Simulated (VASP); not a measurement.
# Na (Im-3m) in VASP: notebook

One crystal, Na, is run at these levels: LDA, TB-mBJ, PBE, vdW-DF; tasks: equation of state, band structure.

Everything below comes from runs of VASP 6.6.1. Logs are shortened: lines on timing, memory, paths and dates and some standing lists are left out, and cuts for length are marked.

### Step 1. The structure

It takes space group Im-3m (No. 229, cubic). The conventional cell has a = 4.282 Å, b = 4.282 Å, c = 4.282 Å, α = 90.00°, β = 90.00°, γ = 90.00°. Na (site symmetry m-3m) has 8 Na at 3.71 Å as nearest neighbours.

### Step 2. Equation of state, LDA (cell strained at random at fixed volume)

File run.py:

```python
from ase.calculators.vasp import Vasp
from ase.eos import EquationOfState
from ase.io import Trajectory
from ase.io import read
from ase.units import GPa

atoms = read('Na.xyz')
calc = Vasp(
    directory='calc',
    xc='lda',
    pp='LDA',
    setups='recommended',
    prec='Accurate',
    encut=520,
    ediff=1e-06,
    ismear=0,
    sigma=0.01,
    lreal=False,
    lasph=True,
    nelm=80,
    algo='Normal',
    isif=2,
    lwave=False,
    lcharg=False,
    kpts=[9, 9, 9],
    gamma=True,
)
atoms.calc = calc
cell = atoms.cell.copy()
volumes, energies = [], []
traj = Trajectory('eos.traj', 'w')
for x in [0.94, 0.96, 0.98, 1.0, 1.02, 1.04, 1.06]:
    atoms.set_cell(cell * x ** (1 / 3), scale_atoms=True)
    volumes.append(atoms.get_volume())
    energies.append(atoms.get_potential_energy())
    traj.write(atoms)
    print(f'{x:5.2f} {volumes[-1]:12.5f} {energies[-1]:14.6f}')

v0, e0, B = EquationOfState(volumes, energies, eos='birchmurnaghan').fit()
print(f'V0 = {v0:.4f} A^3, E0 = {e0:.6f} eV, B = {B / GPa:.2f} GPa')
```

File Na.xyz:

```xyz
1
Lattice="-2.1314090000 2.1531150000 2.1043700000 2.2108100000 -2.1039030000 2.1345590000 2.1367270000 2.1092220000 -2.0551580000" Properties=species:S:1:pos:R:3 pbc="T T T"
Na     0.0000000000      0.0000000000      0.0000000000
```

Potentials or basis: VASP PAW LDA potentials, release 64 (Na_pv).

Run with:

```console
python run.py
```

Log:

```text
0.94     36.90097      -1.447965
 0.96     37.68610      -1.443772
 0.98     38.47123      -1.439007
 1.00     39.25635      -1.433730
 1.02     40.04148      -1.427996
 1.04     40.82661      -1.421853
 1.06     41.61173      -1.415346
<dir> UserWarning: The minimum volume of your fit is not in your volumes.  You may not have a minimum in your dataset!
  warnings.warn(
V0 = 33.2471 A^3, E0 = -1.457780 eV, B = 9.24 GPa
```

OUTCAR:

```text
ENCUT = 520.000000
   EDIFF = 1.00e-06
   PREC = Accurate
   ISIF = 2
   ISMEAR = 0
   NELM = 80
   LASPH = .TRUE.
   LREAL = .FALSE.

 ion  position               nearest neighbor table
   1  0.000  0.000  0.000-

  LATTYP: Found a triclinic cell.
 ALAT       =     9.5867358369
 B/A-ratio  =     0.6319913981
 C/A-ratio  =     0.4027380794
 COS(alpha) =     0.0097687274
 COS(beta)  =     0.2740972168
 COS(gamma) =     0.9462623802

  Lattice vectors:

 A1 = (   0.1564942544,  -4.2455790863,   8.5939555373)
 A2 = (   0.0755359767,  -4.2957562725,   4.2718891755)
 A3 = (   2.2595925249,   2.2007669828,   2.2266009128)

Analysis of symmetry for initial positions (statically):
=====================================================================
 Subroutine PRICEL returns:
 Original cell was already a primitive cell.

 Routine SETGRP: Setting up the symmetry group for a
 triclinic supercell.

 Subroutine GETGRP returns: Found  2 space group operations
 (whereof  2 operations were pure point group operations)
 out of a pool of  2 trial point group operations.

The static configuration has the point symmetry S_2 .

Analysis of symmetry for dynamics (positions and initial velocities):
=====================================================================
 Subroutine PRICEL returns:
 Original cell was already a primitive cell.

 Routine SETGRP: Setting up the symmetry group for a
 triclinic supercell.

 Subroutine GETGRP returns: Found  2 space group operations
 (whereof  2 operations were pure point group operations)
 out of a pool of  2 trial point group operations.

The dynamic configuration has the point symmetry S_2 .

 Subroutine INISYM returns: Found  2 space group operations
 (whereof  2 operations are pure point group operations),
 and found     1 'primitive' translations

----------------------------------------------------------------------------------------

                                     Primitive cell

  volume of cell :      41.6117

  direct lattice vectors                    reciprocal lattice vectors
    -2.173211946  2.195343662  2.145642635    -0.004457215  0.227463894  0.228813551
     2.254170224 -2.145166476  2.176423727     0.221443882 -0.002900143  0.227256530
     2.178634247  2.150589797 -2.095465449     0.225435418  0.229898465 -0.006891732

  length of vectors
     3.761138960  3.797346817  3.709778848     0.322669073  0.317318979  0.322058889

  position of ions in fractional coordinates (direct lattice)
     0.000000000  0.000000000  0.000000000

  ion indices of the primitive-cell ions
   primitive index   ion index
                 1           1

----------------------------------------------------------------------------------------

 KPOINTS: KPOINTS created by Atomic Simulation Env

Automatic generation of k-mesh.
 Grid dimensions read from file:
 generate k-points for:    9    9    9

 Generating k-lattice:

  Cartesian coordinates                     Fractional coordinates (reciprocal lattice)
    -0.000495246  0.025273766  0.025423728     0.111111111 -0.000000000  0.000000000
     0.024604876 -0.000322238  0.025250726     0.000000000  0.111111111  0.000000000
     0.025048380  0.025544274 -0.000765748    -0.000000000  0.000000000  0.111111111

  Length of vectors
     0.035852119  0.035257664  0.035784321

  Shift w.r.t. Gamma in fractional coordinates (k-lattice)
     0.000000000  0.000000000  0.000000000

 Subroutine IBZKPT returns following result:
 ===========================================

 Found    365 irreducible k-points:

 Following reciprocal coordinates:
            Coordinates               Weight
  0.000000  0.000000  0.000000      1.000000
  0.111111  0.000000  0.000000      2.000000
  0.222222  0.000000  0.000000      2.000000
  0.333333  0.000000 -0.000000      2.000000
  0.444444  0.000000  0.000000      2.000000
  0.000000  0.111111  0.000000      2.000000
[... 16 lines left out ...]
 -0.111111  0.222222  0.000000      2.000000
  0.000000  0.333333  0.000000      2.000000
 [... further k-points ...]
   k-points           NKPTS =    365   k-points in BZ     NKDIM =    365   number of bands    NBANDS=      7
   number of dos      NEDOS =    301   number of ions     NIONS =      1
   total plane-waves  NPLWV =  21952
   dimension x,y,z NGX =    28 NGY =   28 NGZ =   28
   dimension x,y,z NGXF=    56 NGYF=   56 NGZF=   56
   ions per type =               1
   NGX,Y,Z   is equivalent  to a cutoff of  12.38, 12.26, 12.55 a.u.
   NGXF,Y,Z  is equivalent  to a cutoff of  24.75, 24.52, 25.10 a.u.
 SYSTEM =  unknown system
   PREC   = accura    normal or accurate (medium, high low for compatibility)
   ISTART =      0    job   : 0-new  1-cont  2-samecut
   ICHARG =      2    charge: 1-file 2-atom 10-const
   ISPIN  =      1    spin polarized calculation?
   LNONCOLLINEAR =      F non collinear calculations
   LSORBIT =      F    spin-orbit coupling
   LASPH  =      T    aspherical Exc in radial PAW
   ENCUT  =  520.0 eV  38.22 Ry    6.18 a.u.   6.99  7.06  6.90*2*pi/ulx,y,z
   NELM   =     80;   NELMIN=  2; NELMDL=  0     # of ELM steps
   EDIFF  = 0.1E-05   stopping-criterion for ELM
   LREAL  =      F    real-space projection
[... 7 lines left out ...]
   TEBEG  =    0.0;   TEEND  =   0.0 temperature during run
   PSTRESS=    0.0 pullay stress
   NELECT =       7.0000    total number of electrons
   NUPDOWN=      -1.0000    fix difference up-down
   EMIN   =  10.00;   EMAX   =-10.00  energy-range for DOS
   EFERMI =   0.00;   METHOD = LEGACY
   ISMEAR =     0;   SIGMA  =   0.01  broadening in eV -4-tet -1-fermi 0-gaus
   EFERMI_NEDOS =   21; number of points for ismear=-14 and -15
   IALGO  =     38    algorithm
   IMIX   =      4    mixing-type and parameters
     AMIX     =   0.40;   BMIX     =  1.00
     AMIX_MAG =   1.60;   BMIX_MAG =  1.00
  volume/ion in A,a.u.               =      41.61       280.81
  Fermi-wavevector in a.u.,A,eV,Ry     =   0.903723  1.707790 11.112098  0.816716
  Thomas-Fermi vector in A             =   2.027084
   LORBIT       =      0    0 simple, 1 ext, 2 COOP (PROOUT), +10 PAW based schemes
   GGA     = CA    functional components
   LHFCALC =     F    Hartree Fock is set to
   AEXX    =    0.0000 exact exchange contribution
   IVDW    =     0    specifies the selected vdW correction
   LEPSILON=     F    determine dielectric tensor
   LRPA    =     F    only Hartree local field effects (RPA)
 non-spin polarized calculation
 Gauss-broadening in eV      SIGMA  =   0.01
  energy-cutoff  :      520.00
  volume of cell :       41.61
 maximum number of plane-waves:      1136
   NGX = 13   NGY = 15   NGZ = 13

 number of electron       6.9999998 magnetization

 Free energy of the ion-electron system (eV)
  ---------------------------------------------------
  ext. energy  EPLUGINS =         0.00000000
  ---------------------------------------------------
  free energy    TOTEN  =        -1.41535998 eV

  energy without entropy =       -1.41533143  energy(sigma->0) =       -1.41534571

 E-fermi :  -0.1628     XC(G=0):  -6.4137

 val. band max:       -0.1629035242   @ k =   0.1111  -0.3333   0.4444
 cond. band min:      -0.1579677039   @ k =  -0.4444  -0.1111   0.3333
 fundamental gap:      0.0049358203
 Fermi energy:        -0.1627630938

 k-point     1 :       0.0000    0.0000    0.0000
  band No.  band energies     occupation
      1     -25.1893      2.00000
      2     -25.1888      2.00000
      3     -25.1885      2.00000
      4      -3.1865      2.00000
      5      10.5391      0.00000
      6      10.6480      0.00000
      7      10.9673      0.00000

 k-point     2 :       0.1111    0.0000    0.0000
  band No.  band energies     occupation
      1     -25.1915      2.00000
      2     -25.1897      2.00000
      3     -25.1890      2.00000
      4      -2.9875      2.00000
      5       8.6405      0.00000
      6       9.6328      0.00000
      7       9.8555      0.00000
[... 201 lines left out ...]
 k-point    23 :      -0.1111    0.2222    0.0000
  band No.  band energies     occupation
      1     -25.1960      2.00000
      2     -25.1907      2.00000
      3     -25.1895      2.00000
      4      -2.6047      2.00000
      5       7.0246      0.00000
      6       7.5695      0.00000
      7       9.6939      0.00000

 k-point    24 :       0.0000    0.3333    0.0000
  band No.  band energies     occupation
      1     -25.2049      2.00000
      2     -25.1938      2.00000
      3     -25.1893      2.00000
      4      -1.4767      2.00000
      5       3.4436      0.00000
      6       8.1403      0.00000
      7       8.6263      0.00000

 [... further k-points ...]

------------------------ aborting loop because EDIFF is reached ----------------------------------------

  FORCE on cell =-STRESS in cart. coord.  units (eV):
  Direction    XX          YY          ZZ          XY          YZ          ZX
  --------------------------------------------------------------------------------------
  -------------------------------------------------------------------------------------
  Total       -0.3613275     -0.3368625     -0.3638657     -0.0078731     -0.0352938     -0.0452388
  in kB      -13.9121994    -12.9702237    -14.0099289     -0.3031390     -1.3589189     -1.7418292
  external PRESSURE =     -13.6307840 kB  Pullay stress =       0.0000000 kB

 VOLUME and BASIS-vectors are now :
 -----------------------------------------------------------------------------
  energy-cutoff  :      520.00
  volume of cell :       41.61
      direct lattice vectors                 reciprocal lattice vectors
    -2.173211946  2.195343662  2.145642635    -0.004457215  0.227463894  0.228813551
     2.254170224 -2.145166476  2.176423727     0.221443882 -0.002900143  0.227256530
     2.178634247  2.150589797 -2.095465449     0.225435418  0.229898465 -0.006891732

 POSITION                                       TOTAL-FORCE (eV/Angst)
 -----------------------------------------------------------------------------------
      0.00000      0.00000      0.00000         0.000000     -0.000000     -0.000000
 -----------------------------------------------------------------------------------
    total drift:                                0.000000      0.000000      0.000000

  FREE ENERGIE OF THE ION-ELECTRON SYSTEM (eV)
  ---------------------------------------------------
  free  energy   TOTEN  =        -1.4153599829 eV

  energy  without entropy=       -1.4153314314  energy(sigma->0) =       -1.41534571
```

INCAR:

```text
ENCUT = 520.000000
SIGMA = 0.010000
EDIFF = 1.00e-06
ALGO = Normal
PREC = Accurate
ISIF = 2
ISMEAR = 0
NELM = 80
LASPH = .TRUE.
LCHARG = .FALSE.
LWAVE = .FALSE.
LREAL = .FALSE.
```

Run time: 11 min. Hardware: 1 thread of AMD EPYC 7R43 (Zen 3), shared host; peak memory 0.16 GiB.

What came out:

* Equilibrium volume: 33.25 Å³/atom (rough: see the caveat)
* Bulk modulus at fixed shape and positions: 9.2 GPa (rough)

Energy against volume, from the lowest point:
| volume (Å³/atom) | energy (meV/atom) |
| --- | --- |
| 36.901 | 0.00 |
| 37.686 | 4.19 |
| 38.471 | 8.96 |
| 39.256 | 14.23 |
| 40.041 | 19.97 |
| 40.827 | 26.11 |
| 41.612 | 32.62 |

Caveat: the minimum lies near or beyond the end of the volumes run; the cell was scaled at fixed shape and fractional positions, which overstates the stiffness of a crystal with free parameters, most of all of layers and chains.

[end of part 1 of 2]
